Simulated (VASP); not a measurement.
# SrMn2As2: input slips in a magnetic run and what they do, part 2 of 2

Some runs on the magnet SrMn2As2 get a fault in the input on purpose. Which of them show, and how? The starting structure is a computed structure from the Materials Project. The reference starts from antiferromagnetic moments, in one pattern that fits into this cell.

VASP 6.6.1.

Results so far: reference 3.42 μB on Mn; starting moments of zero 0.00 μB on Mn; spin polarisation switched off 0.00 μB on Mn; a smearing far too wide 0.00 μB on Mn.

### Step 6. Run with a k mesh far too coarse

Level of this step: PBEsol, spin-polarised from an antiferromagnetic start; plane waves and PAW (Sr_sv, As, Mn_pv) (VASP).

A slip made on purpose: a k mesh far too coarse. Against step 2 the input has a 1×1×1 mesh (also changed: NELM, NCORE and KPAR).

Input file INCAR:

```
SYSTEM = SrMn2As2
PREC = Accurate
ENCUT = 400
EDIFF = 1E-06
NELM = 60
ISMEAR = 1
SIGMA = 0.1
LREAL = .FALSE.
ALGO = Normal
GGA = PS
NBANDS = 31
ISPIN = 2
MAGMOM = 0 0 0 4 -4
LMAXMIX = 4
LORBIT = 11
LWAVE = .FALSE.
LCHARG = .FALSE.
NCORE = 4
```

Input file POSCAR:

```
SrMn2As2
1.0
    4.0763099881      0.0000000000      0.0000000000
   -2.0381549941      3.5301880034      0.0000000000
    0.0000000000      0.0000000000      7.3514670000
Sr As Mn
1 2 2
Direct
    0.0000000000      0.0000000000      0.0000000000
    0.3333333333      0.6666666667      0.2820430000
    0.6666666667      0.3333333333      0.7179570000
    0.3333333333      0.6666666667      0.6123170000
    0.6666666667      0.3333333333      0.3876830000
```

Input file KPOINTS:

```
Automatic mesh
0
Gamma
1 1 1
0 0 0
```

Potentials, in the order of the species: Sr_sv, As and Mn_pv (PBE family, release 64).

Command:

```sh
$ mpirun -np 4 vasp_std
```

The program printed:

```text
[banner, memory and clock lines left out]
running    4 mpi-ranks, on    1 nodes
[...]
[... a notice as in an earlier step ...]

 LDA part: xc-table for (Slater+PW92), standard interpolation
 POSCAR, INCAR and KPOINTS ok, starting setup
[...]
entering main loop
       N       E                     dE             d eps       ncg     rms          rms(c)
DAV:   1     0.404068241478E+03    0.40407E+03   -0.21833E+04   140   0.126E+03
DAV:   2     0.479323461856E+00   -0.40359E+03   -0.38933E+03   132   0.366E+02
DAV:   3    -0.264442668471E+02   -0.26924E+02   -0.25409E+02   152   0.982E+01
DAV:   4    -0.278309260389E+02   -0.13867E+01   -0.13579E+01   216   0.187E+01
[...]
DAV:  18    -0.268100100598E+02   -0.30215E-05   -0.11545E-05   124   0.290E-02    0.543E-03
DAV:  19    -0.268100112366E+02   -0.11768E-05   -0.12604E-06    76   0.109E-02    0.253E-03
DAV:  20    -0.268100114615E+02   -0.22488E-06   -0.31286E-07    62   0.474E-03
   1 F= -.26810011E+02 E0= -.26812541E+02  d E =0.758962E-02  mag=     0.0000
```

Wall time 4.4 s (4 MPI ranks of AMD EPYC 7R43, shared host); peak memory 0.37 GiB.

OUTCAR, selected parts (step 6):

```text
  Total       -3.6338910     -3.6338910     -9.7451651      0.0000000      0.0000000      0.0000000
  in kB      -55.0355650    -55.0355650   -147.5912919      0.0000000      0.0000000      0.0000000
  external PRESSURE =     -85.8874739 kB  Pullay stress =       0.0000000 kB

 POSITION                                       TOTAL-FORCE (eV/Angst)
 -----------------------------------------------------------------------------------
      0.00000      0.00000      0.00000        -0.000000      0.000000      0.000000
     -0.00000      2.35346      2.07343         0.000000     -0.000000      3.668644
      2.03815      1.17673      5.27804        -0.000000      0.000000     -3.668644
     -0.00000      2.35346      4.50143         0.000000      0.000000      3.426807
      2.03815      1.17673      2.85004        -0.000000     -0.000000     -3.426807
 -----------------------------------------------------------------------------------
    total drift:                               -0.000000      0.000000      0.000000

  FREE ENERGIE OF THE ION-ELECTRON SYSTEM (eV)
  ---------------------------------------------------
  free  energy   TOTEN  =       -26.8100114615 eV

  energy  without entropy=      -26.8176010805  energy(sigma->0) =      -26.81254133

 magnetization (x)
# of ion       s       p       d       tot
------------------------------------------
    1        0.000   0.000   0.000   0.000
    2        0.000  -0.000  -0.000  -0.000
    3       -0.000   0.000   0.000   0.000
    4        0.000   0.000   0.000   0.000
    5       -0.000  -0.000  -0.000  -0.000
--------------------------------------------------
tot          0.000   0.000   0.000   0.000

[... 1 part as in an earlier step ...]

[... 2 further parts left out ...]
[key lines of the parts left out:]
E-fermi :   6.2421
```

A k mesh far too coarse: the moments inside the Mn spheres have a mean size of 0.00 μB, and the cell carries 0.00 μB.

### Step 7. Run with too few electronic steps

A slip made on purpose: too few electronic steps. Against step 2 the input has NELM = 5.

INCAR: that of step 6 with these lines changed.

```diff
@@ -4,3 +4,3 @@
 EDIFF = 1E-06
-NELM = 60
+NELM = 5
 ISMEAR = 1
@@ -17,2 +17,2 @@
 LCHARG = .FALSE.
-NCORE = 4
+KPAR = 4
```

POSCAR is that of step 6.

Input file KPOINTS:

```
Automatic mesh
0
Gamma
8 8 4
0 0 0
```

Command:

```sh
$ mpirun -np 4 vasp_std
```

The program printed:

```text
[... set-up lines as in an earlier step ...]
 entering main loop
       N       E                     dE             d eps       ncg     rms          rms(c)
[... 4 cycles as in an earlier step ...]
DAV:   5    -0.376821705053E+02   -0.23787E-01   -0.23773E-01  5545   0.216E+00
 -----------------------------------------------------------------------------
|                                                                             |
|           W    W    AA    RRRRR   N    N  II  N    N   GGGG   !!!           |
|           W    W   A  A   R    R  NN   N  II  NN   N  G    G  !!!           |
|           W    W  A    A  R    R  N N  N  II  N N  N  G       !!!           |
|           W WW W  AAAAAA  RRRRR   N  N N  II  N  N N  G  GGG   !            |
|           WW  WW  A    A  R   R   N   NN  II  N   NN  G    G                |
|           W    W  A    A  R    R  N    N  II  N    N   GGGG   !!!           |
|                                                                             |
|     The electronic self-consistency was not achieved in the given           |
|     number of steps (NELM). The forces and other quantities evaluated       |
|     might not be reliable so examine the results carefully. If you find     |
|     spurious results, we suggest increasing NELM, if you were close to      |
|     convergence or switching to a different ALGO or adjusting the           |
|     density mixing parameters otherwise.                                    |
|                                                                             |
 -----------------------------------------------------------------------------

   1 F= -.37682171E+02 E0= -.37681263E+02  d E =-.272258E-02  mag=     0.0000
```

Elapsed: 18 s, on 4 MPI ranks; peak memory 1 GiB.

OUTCAR, selected parts (step 7):

```text
  Total     -127.4776771   -127.4776771   -144.5606422      0.0000000      0.0000000      0.0000000
  in kB    -1930.6594433  -1930.6594433  -2189.3822935      0.0000000      0.0000000      0.0000000
  external PRESSURE =   -2016.9003934 kB  Pullay stress =       0.0000000 kB

 POSITION                                       TOTAL-FORCE (eV/Angst)
 -----------------------------------------------------------------------------------
      0.00000      0.00000      0.00000         0.000000      0.000000      0.000000
     -0.00000      2.35346      2.07343         0.000000      0.000000     -1.402806
      2.03815      1.17673      5.27804        -0.000000      0.000000      1.402806
     -0.00000      2.35346      4.50143         0.000000     -0.000000      0.364424
      2.03815      1.17673      2.85004        -0.000000      0.000000     -0.364424
 -----------------------------------------------------------------------------------
    total drift:                               -0.000000      0.000000      0.000000

  FREE ENERGIE OF THE ION-ELECTRON SYSTEM (eV)
  ---------------------------------------------------
  free  energy   TOTEN  =       -37.6821705053 eV

  energy  without entropy=      -37.6794479232  energy(sigma->0) =      -37.68126298

 magnetization (x)
# of ion       s       p       d       tot
------------------------------------------
    1        0.000   0.000   0.000   0.000
    2        0.002   0.022  -0.016   0.008
    3       -0.002  -0.022   0.016  -0.008
    4        0.034   0.038   3.048   3.120
    5       -0.034  -0.038  -3.048  -3.120
--------------------------------------------------
tot          0.000   0.000   0.000   0.000

[... 2 parts as in an earlier step ...]

[... 1 further part left out ...]
[key lines of the parts left out:]
E-fermi :   6.2129
```

The electronic loop didn't reach EDIFF within its 5 cycles (NELM).

### Step 8. The runs compared

```csv
run,ended,mean size of the moment on Mn (μB),cell (μB),gap on the mesh (eV),core minutes
reference,converged,3.42,0.0,none,3.13
starting moments of zero,converged,0.0,0.0,none,3.53
spin polarisation switched off,converged,0.0,-,none,1.67
a smearing far too wide,converged,0.0,0.0,none,4.87
a k mesh far too coarse,converged,0.0,0.0,-,0.293
too few electronic steps,not converged,-,-,-,1.21
```

Core minutes are wall time times ranks of the run shown, on a shared host.

### Step 9. Outcome

```
mean size of the moment on Mn, reference                      : 3.42 μB
mean size of the moment on Mn, starting moments of zero       : 0.00 μB
mean size of the moment on Mn, spin polarisation switched off : 0.00 μB
mean size of the moment on Mn, a smearing far too wide        : 0.00 μB
mean size of the moment on Mn, a k mesh far too coarse        : 0.00 μB
run with too few electronic steps                             : not converged
```

What this shows: The run with too few electronic steps didn't converge. Finished, but with signs in the output that stand out against the reference: starting moments of zero, with the Mn moment changed from 3.42 to 0.00 μB and the energy by +318 meV an atom (signs: no moments, where the reference has up to 3.42 μB, a stress of up to 12.7 GPa and forces of up to 1.45 eV/Å); spin polarisation switched off, with the Mn moment changed from 3.42 to 0.00 μB and the energy by +318 meV an atom (signs: no moments, where the reference has up to 3.42 μB, a stress of up to 12.7 GPa and forces of up to 1.45 eV/Å); a smearing far too wide, with the Mn moment changed from 3.42 to 0.00 μB (signs: a largest site moment of 0.00 μB against 3.42 μB, a stress that differs by up to 4.4 GPa and a large entropy term in the energy); a k mesh far too coarse, with the Mn moment changed from 3.42 to 0.00 μB and the energy by +1426 meV an atom (signs: a largest site moment of 0.00 μB against 3.42 μB, a stress of up to 14.8 GPa and forces of up to 3.67 eV/Å). Further runs on this material are not shown.

[Lines on the potential files, build, host, timing and source positions are cut from VASP's logs without a mark.]

[Logs are printed without paths, hosts, clocks, repeated set-up lines and the standing remarks that a program may print on its own settings, such as how far it seeks lower states.]

[Hosts, paths, dates, database ids (printed as entryN), source tags and the programs' standing remarks are cut or masked in the printed files.]
